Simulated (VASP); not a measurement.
Wanted: the native input for a VASP 6.6.1 run.

| Quantity | Value |
| --- | --- |
| Task | single point |
| Functional | PBE |
| Potentials or basis | VASP PAW PBE potentials, release 64 (Ta_pv, Te) |
| Cutoff | 520 eV |
| k mesh | 2 × 2 × 2 |
| Occupations | fermi-dirac, width 0.05 eV |
| Spin | no spin polarisation |
| Dipole correction | no |
| Further INCAR settings | ALGO = Fast; EDIFF = 1e-07; NBANDS = 42 |

The structure of Ta2Te7 (a cell with a defect) lies in POSCAR:

```
Ta2Te7
1.0
    6.5341120000      0.0000000000      0.0000000000
    0.0000000000      6.5341120000      0.0000000000
    0.0000000000      0.0000000000      6.8300220000
Ta Te
2 7
Direct
    0.0127239937      0.0098490813      0.2526297866
    0.0127265954      0.0098065353      0.7354848930
    0.0781699181      0.3455000465     -0.0059624991
    0.6889416649      0.1191353928     -0.0059048126
    0.2925301862      0.8309228553     -0.0059004202
    0.8566082124      0.3217779248      0.4941165636
    0.3369509124      0.1608530738      0.4941067540
    0.1613350062      0.6836471429      0.4940754217
    0.6939317845      0.8409760959      0.4940956266
```

One way to write it, as run:

INCAR

```
SYSTEM = Ta2Te7
PREC     = Accurate       ! precision mode
ENCUT    = 520            ! plane-wave cutoff, eV
EDIFF    = 1E-7           ! SCF threshold, eV
ISMEAR   = -1             ! smearing method
SIGMA    = 0.05           ! smearing width, eV
LREAL    = .FALSE.        ! projectors in reciprocal space
LASPH    = .TRUE.         ! aspherical terms in the spheres
NELM     = 60             ! most SCF steps
ALGO     = Fast           ! electronic algorithm
ISIF     = 2              ! what is computed and relaxed
LWAVE    = .FALSE.        ! write WAVECAR
LCHARG   = .FALSE.        ! write CHGCAR
GGA      = PE             ! functional
NBANDS   = 42             ! bands
```

KPOINTS

```
Automatic mesh
0
G
  2 2 2
  0 0 0
```

Potentials or basis: VASP PAW PBE potentials, release 64 (Ta_pv, Te).

The run is started by

```bash
$ cat potpaw_PBE.64/Ta_pv/POTCAR potpaw_PBE.64/Te/POTCAR > POTCAR
$ mpirun -np 1 vasp_std > vasp.out
```

Results of the run:

```
Pressure               : 0.6 GPa
Largest force          : 0.016 eV/Å
Band gap on the k mesh : none (metal or under the smearing width)
```

Caveat: the k mesh is coarse (spacing up to 0.48 Å⁻¹), so the values aren't converged.

Wall time 3.5 min on 1 thread of AMD EPYC 7R43 64-Core Processor (Zen 3) (shared host), peak memory 0.34 GiB.
